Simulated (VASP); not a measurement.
# TiI2 in VASP: single point with PBEsol

Aim: the single point of TiI2 with PBEsol.

Everything below comes from runs of VASP 6.6.1. Logs are shortened: lines on timing, memory, paths and dates and some standing lists are left out, and cuts for length are marked.

## 1. The cell of the first run

The cell holds a slab with vacuum, 3 atoms: a = 3.860 Å, b = 3.860 Å, c = 18.527 Å, α = 90.00°, β = 90.00°, γ = 120.00°.

## 2. Single point, PBEsol

Contents of INCAR:

```
SYSTEM = TiI2
  PREC = Accurate
  ENCUT = 520
  EDIFF = 1E-6
  ISMEAR = -1
  SIGMA = 0.05
  LREAL = .FALSE.
  LASPH = .TRUE.
  NELM = 100
  ALGO = Normal
  ISIF = 2
  LWAVE = .FALSE.
  LCHARG = .FALSE.
  GGA = PS
  NBANDS = 20
```

Contents of KPOINTS:

```
Automatic mesh
0
G
  12 12 1
  0 0 0
```

Contents of POSCAR:

```
TiI2
1.0
    3.8604399047     -0.0000000003      0.0000000000
   -1.9302199521      3.3432390274      0.0000000000
    0.0000000000      0.0000000000     18.5265057851
I Ti
2 1
Direct
    0.3333333333      0.6666666667      0.5897230529
    0.6666666667      0.3333333333      0.4102769471
    0.0000000000      0.0000000000      0.5000000000
```

Potentials or basis: VASP PAW PBE potentials, release 64 (I, Ti_sv).

Command:

```bash
$ cat potpaw_PBE.64/I/POTCAR potpaw_PBE.64/Ti_sv/POTCAR > POTCAR
$ mpirun -np 1 vasp_std > vasp.out
```

OUTCAR:

```text
SYSTEM = TiI2
   PREC = Accurate
   ENCUT = 520
   EDIFF = 1E-6
   ISMEAR = -1
   LREAL = .FALSE.
   LASPH = .TRUE.
   NELM = 100
   ISIF = 2
   GGA = PS

 ion  position               nearest neighbor table
   1  0.333  0.667  0.590-   3 2.78   3 2.78   3 2.78
   2  0.667  0.333  0.410-   3 2.78   3 2.78   3 2.78
   3  0.000  0.000  0.500-   1 2.78   2 2.78   2 2.78   1 2.78   2 2.78   1 2.78

  LATTYP: Found a hexagonal cell.
 ALAT       =     3.8604399047
 C/A-ratio  =     4.7990659724

  Lattice vectors:

 A1 = (   3.8604399047,  -0.0000000003,   0.0000000000)
 A2 = (  -1.9302199521,   3.3432390274,   0.0000000000)
 A3 = (   0.0000000000,   0.0000000000,  18.5265057851)

Analysis of symmetry for initial positions (statically):
=====================================================================
 Subroutine PRICEL returns:
 Original cell was already a primitive cell.

 Routine SETGRP: Setting up the symmetry group for a
 hexagonal supercell.

 Subroutine GETGRP returns: Found 12 space group operations
 (whereof 12 operations were pure point group operations)
 out of a pool of 24 trial point group operations.

The static configuration has the point symmetry D_3d.

Analysis of symmetry for dynamics (positions and initial velocities):
=====================================================================
 Subroutine PRICEL returns:
 Original cell was already a primitive cell.

 Routine SETGRP: Setting up the symmetry group for a
 hexagonal supercell.

 Subroutine GETGRP returns: Found 12 space group operations
 (whereof 12 operations were pure point group operations)
 out of a pool of 24 trial point group operations.

The dynamic configuration has the point symmetry D_3d.

 Subroutine INISYM returns: Found 12 space group operations
 (whereof 12 operations are pure point group operations),
 and found     1 'primitive' translations

----------------------------------------------------------------------------------------

                                     Primitive cell

  volume of cell :     239.1100

  direct lattice vectors                    reciprocal lattice vectors
     3.860439905 -0.000000000  0.000000000     0.259037836  0.149555564  0.000000000
    -1.930219952  3.343239027  0.000000000     0.000000000  0.299111129  0.000000000
     0.000000000  0.000000000 18.526505785     0.000000000  0.000000000  0.053976719

  length of vectors
     3.860439905  3.860439905 18.526505785     0.299111129  0.299111129  0.053976719

  position of ions in fractional coordinates (direct lattice)
     0.333333333  0.666666667  0.589723053
     0.666666667  0.333333333  0.410276947
     0.000000000  0.000000000  0.500000000

  ion indices of the primitive-cell ions
   primitive index   ion index
                 1           1
                 2           2
                 3           3

----------------------------------------------------------------------------------------

 KPOINTS: Automatic mesh

Automatic generation of k-mesh.
 Grid dimensions read from file:
 generate k-points for:   12   12    1

 Generating k-lattice:

  Cartesian coordinates                     Fractional coordinates (reciprocal lattice)
     0.021586486  0.012462964  0.000000000     0.083333333  0.000000000  0.000000000
     0.000000000  0.024925927  0.000000000     0.000000000  0.083333333  0.000000000
     0.000000000  0.000000000  0.053976719     0.000000000  0.000000000  1.000000000

  Length of vectors
     0.024925927  0.024925927  0.053976719

  Shift w.r.t. Gamma in fractional coordinates (k-lattice)
     0.000000000  0.000000000  0.000000000

 Subroutine IBZKPT returns following result:
 ===========================================

 Found     19 irreducible k-points:

 Following reciprocal coordinates:
            Coordinates               Weight
  0.000000  0.000000  0.000000      1.000000
  0.083333  0.000000  0.000000      6.000000
  0.166667  0.000000  0.000000      6.000000
  0.250000  0.000000  0.000000      6.000000
  0.333333  0.000000  0.000000      6.000000
  0.416667  0.000000  0.000000      6.000000
[... 11 lines left out ...]
  0.333333  0.250000  0.000000     12.000000
  0.333333  0.333333  0.000000      2.000000
   k-points           NKPTS =     19   k-points in BZ     NKDIM =     19   number of bands    NBANDS=     20
   number of dos      NEDOS =    301   number of ions     NIONS =      3
   total plane-waves  NPLWV = 126000
   dimension x,y,z NGX =    30 NGY =   30 NGZ =  140
   dimension x,y,z NGXF=    60 NGYF=   60 NGZF=  280
   ions per type =               2   1
   NGX,Y,Z   is equivalent  to a cutoff of  12.92, 12.92, 12.56 a.u.
   NGXF,Y,Z  is equivalent  to a cutoff of  25.84, 25.84, 25.13 a.u.
 SYSTEM =  TiI2
   PREC   = accura    normal or accurate (medium, high low for compatibility)
   ISTART =      0    job   : 0-new  1-cont  2-samecut
   ICHARG =      2    charge: 1-file 2-atom 10-const
   ISPIN  =      1    spin polarized calculation?
   LNONCOLLINEAR =      F non collinear calculations
   LSORBIT =      F    spin-orbit coupling
   LASPH  =      T    aspherical Exc in radial PAW
   ENCUT  =  520.0 eV  38.22 Ry    6.18 a.u.   7.18  7.18 34.45*2*pi/ulx,y,z
   NELM   =    100;   NELMIN=  2; NELMDL= -5     # of ELM steps
   EDIFF  = 0.1E-05   stopping-criterion for ELM
   LREAL  =      F    real-space projection
   EDIFFG = 0.1E-04   stopping-criterion for IOM
   NSW    =      0    number of steps for IOM
   IBRION =     -1    ionic relax: 0-MD 1-quasi-New 2-CG
   NFREE  =      0    steps in history (QN), initial steepest desc. (CG)
   ISIF   =      2    stress and relaxation
   ISYM   =      2    0-nonsym 1-usesym 2-fastsym
   POTIM  = 0.5000    time-step for ionic-motion
   TEBEG  =    0.0;   TEEND  =   0.0 temperature during run
   PSTRESS=    0.0 pullay stress
   NELECT =      26.0000    total number of electrons
   NUPDOWN=      -1.0000    fix difference up-down
   EMIN   =  10.00;   EMAX   =-10.00  energy-range for DOS
   EFERMI =   0.00;   METHOD = LEGACY
   ISMEAR =    -1;   SIGMA  =   0.05  broadening in eV -4-tet -1-fermi 0-gaus
   EFERMI_NEDOS =   21; number of points for ismear=-14 and -15
   IALGO  =     38    algorithm
   IMIX   =      4    mixing-type and parameters
     AMIX     =   0.40;   BMIX     =  1.00
     AMIX_MAG =   1.60;   BMIX_MAG =  1.00
  volume/ion in A,a.u.               =      79.70       537.86
  Fermi-wavevector in a.u.,A,eV,Ry     =   0.781388  1.476609  8.307270  0.610567
  Thomas-Fermi vector in A             =   1.884895
   LORBIT       =      0    0 simple, 1 ext, 2 COOP (PROOUT), +10 PAW based schemes
   GGA     = PS    functional components
   LHFCALC =     F    Hartree Fock is set to
   AEXX    =    0.0000 exact exchange contribution
   IVDW    =     0    specifies the selected vdW correction
   LEPSILON=     F    determine dielectric tensor
   LRPA    =     F    only Hartree local field effects (RPA)
 non-spin polarized calculation
  energy-cutoff  :      520.00
  volume of cell :      239.11
 maximum number of plane-waves:      6465
 NGX is ok and might be reduce to    30
   NGX = 15   NGY = 15   NGZ = 69

 number of electron      25.9999994 magnetization

 Free energy of the ion-electron system (eV)
  ---------------------------------------------------
  ext. energy  EPLUGINS =         0.00000000
  ---------------------------------------------------
  free energy    TOTEN  =       -13.74037351 eV

  energy without entropy =      -13.71631934  energy(sigma->0) =      -13.72834642

 E-fermi :   0.3559     XC(G=0):  -3.9674

 val. band max:        0.2875579695   @ k =   0.0833   0.0833   0.0000
 cond. band min:       0.3709309734   @ k =   0.1667   0.1667   0.0000
 fundamental gap:      0.0833730039
 Fermi energy:         0.3558671023

 k-point     1 :       0.0000    0.0000    0.0000
  band No.  band energies     occupation
      1     -57.0675      2.00000
      2     -33.5019      2.00000
      3     -33.5019      2.00000
      4     -33.3927      2.00000
      5     -14.8106      2.00000
      6     -14.1605      2.00000
[... 12 lines left out ...]
     19       3.5613      0.00000
     20       3.6169      0.00000

 k-point     2 :       0.0833    0.0000    0.0000
  band No.  band energies     occupation
      1     -57.0674      2.00000
      2     -33.5045      2.00000
      3     -33.5025      2.00000
      4     -33.3920      2.00000
      5     -14.7568      2.00000
      6     -14.1317      2.00000
[... 12 lines left out ...]
     19       3.6783      0.00000
     20       4.0654      0.00000

 k-point     3 :       0.1667    0.0000    0.0000
  band No.  band energies     occupation
      1     -57.0669      2.00000
      2     -33.5115      2.00000
      3     -33.5040      2.00000
      4     -33.3903      2.00000
      5     -14.6036      2.00000
      6     -14.0515      2.00000
[... 12 lines left out ...]
     19       3.9415      0.00000
     20       4.5657      0.00000

 k-point     4 :       0.2500    0.0000    0.0000
  band No.  band energies     occupation
      1     -57.0663      2.00000
      2     -33.5212      2.00000
      3     -33.5062      2.00000
      4     -33.3879      2.00000
      5     -14.3763      2.00000
      6     -13.9385      2.00000
[... 12 lines left out ...]
     19       4.1634      0.00000
     20       4.6185      0.00000

 k-point     5 :       0.3333    0.0000    0.0000
  band No.  band energies     occupation
      1     -57.0657      2.00000
      2     -33.5308      2.00000
      3     -33.5084      2.00000
      4     -33.3855      2.00000
      5     -14.1202      2.00000
      6     -13.8244      2.00000
[... 12 lines left out ...]
     19       4.2813      0.00000
     20       4.7844      0.00000

 k-point     6 :       0.4167    0.0000    0.0000
  band No.  band energies     occupation
      1     -57.0653      2.00000
      2     -33.5378      2.00000
      3     -33.5099      2.00000
      4     -33.3837      2.00000
      5     -13.8978      2.00000
      6     -13.7523      2.00000
[... 12 lines left out ...]
     19       3.7785      0.00000
     20       4.8859      0.00000

 k-point     7 :       0.5000    0.0000    0.0000
  band No.  band energies     occupation
      1     -57.0651      2.00000
      2     -33.5404      2.00000
      3     -33.5105      2.00000
      4     -33.3831      2.00000
      5     -13.7712      2.00000
      6     -13.7652      2.00000
[... 12 lines left out ...]
     19       3.5045      0.00000
     20       4.6864      0.00000
[... 162 lines left out ...]
 k-point    15 :       0.3333    0.1667    0.0000
  band No.  band energies     occupation
      1     -57.0651      2.00000
      2     -33.5353      2.00000
      3     -33.5156      2.00000
      4     -33.3831      2.00000
      5     -13.8312      2.00000
      6     -13.7134      2.00000
[... 12 lines left out ...]
     19       4.5387      0.00000
     20       5.1856      0.00000

 k-point    16 :       0.4167    0.1667    0.0000
  band No.  band energies     occupation
      1     -57.0649      2.00000
      2     -33.5370      2.00000
      3     -33.5166      2.00000
      4     -33.3825      2.00000
      5     -13.7268      2.00000
      6     -13.7181      2.00000
[... 12 lines left out ...]
     19       4.3176      0.00000
     20       5.4413      0.00000

 k-point    17 :       0.2500    0.2500    0.0000
  band No.  band energies     occupation
      1     -57.0651      2.00000
      2     -33.5329      2.00000
      3     -33.5180      2.00000
      4     -33.3831      2.00000
      5     -13.8416      2.00000
      6     -13.7058      2.00000
[... 12 lines left out ...]
     19       4.5163      0.00000
     20       5.2127      0.00000

 k-point    18 :       0.3333    0.2500    0.0000
  band No.  band energies     occupation
      1     -57.0649      2.00000
      2     -33.5332      2.00000
      3     -33.5220      2.00000
      4     -33.3822      2.00000
      5     -13.7173      2.00000
      6     -13.6742      2.00000
[... 12 lines left out ...]
     19       4.7587      0.00000
     20       5.1432      0.00000

 k-point    19 :       0.3333    0.3333    0.0000
  band No.  band energies     occupation
      1     -57.0648      2.00000
      2     -33.5284      2.00000
      3     -33.5284      2.00000
      4     -33.3819      2.00000
      5     -13.6672      2.00000
      6     -13.6672      2.00000
[... 12 lines left out ...]
     19       5.0852      0.00000
     20       5.0852      0.00000

------------------------ aborting loop because EDIFF is reached ----------------------------------------

  FORCE on cell =-STRESS in cart. coord.  units (eV):
  Direction    XX          YY          ZZ          XY          YZ          ZX
  --------------------------------------------------------------------------------------
  -------------------------------------------------------------------------------------
  Total       -0.4272715     -0.4272715      1.1006089      0.0000000     -0.0000000      0.0000000
  in kB       -2.8629697     -2.8629697      7.3747258      0.0000000     -0.0000000      0.0000000
  external PRESSURE =       0.5495955 kB  Pullay stress =       0.0000000 kB

 VOLUME and BASIS-vectors are now :
 -----------------------------------------------------------------------------
  energy-cutoff  :      520.00
  volume of cell :      239.11
      direct lattice vectors                 reciprocal lattice vectors
     3.860439905 -0.000000000  0.000000000     0.259037836  0.149555564  0.000000000
    -1.930219952  3.343239027  0.000000000     0.000000000  0.299111129  0.000000000
     0.000000000  0.000000000 18.526505785     0.000000000  0.000000000  0.053976719

 POSITION                                       TOTAL-FORCE (eV/Angst)
 -----------------------------------------------------------------------------------
     -0.00000      2.22883     10.92551        -0.000000      0.000000      0.333275
      1.93022      1.11441      7.60100         0.000000      0.000000     -0.333275
      0.00000      0.00000      9.26325         0.000000     -0.000000      0.000000
 -----------------------------------------------------------------------------------
    total drift:                                0.000000     -0.000000      0.000000

  FREE ENERGIE OF THE ION-ELECTRON SYSTEM (eV)
  ---------------------------------------------------
  free  energy   TOTEN  =       -13.7403735071 eV

  energy  without entropy=      -13.7163193378  energy(sigma->0) =      -13.72834642
```

Run time: 95 s. Hardware: 1 thread of AMD EPYC 9R45 (Zen 5), shared host; peak memory 0.34 GiB.

What came out:

```
Free energy            : -13.7404 eV
Largest force          : 0.333 eV/Å
Band gap on the k mesh : zero (bands 13 and 14 overlap by 0.50 eV)
```

Forces on the atoms (eV/Å):
```
I    0.000  0.000  0.333
I    0.000  0.000 -0.333
Ti   0.000  0.000  0.000
```

Caveat: the PAW data sets were made with another functional, which shifts forces and pressure a little; spin-orbit coupling is left out, which moves the levels of the heavy elements; semilocal functionals often make such compounds metallic where correlation or magnetic order opens a gap, which also shifts bond lengths.
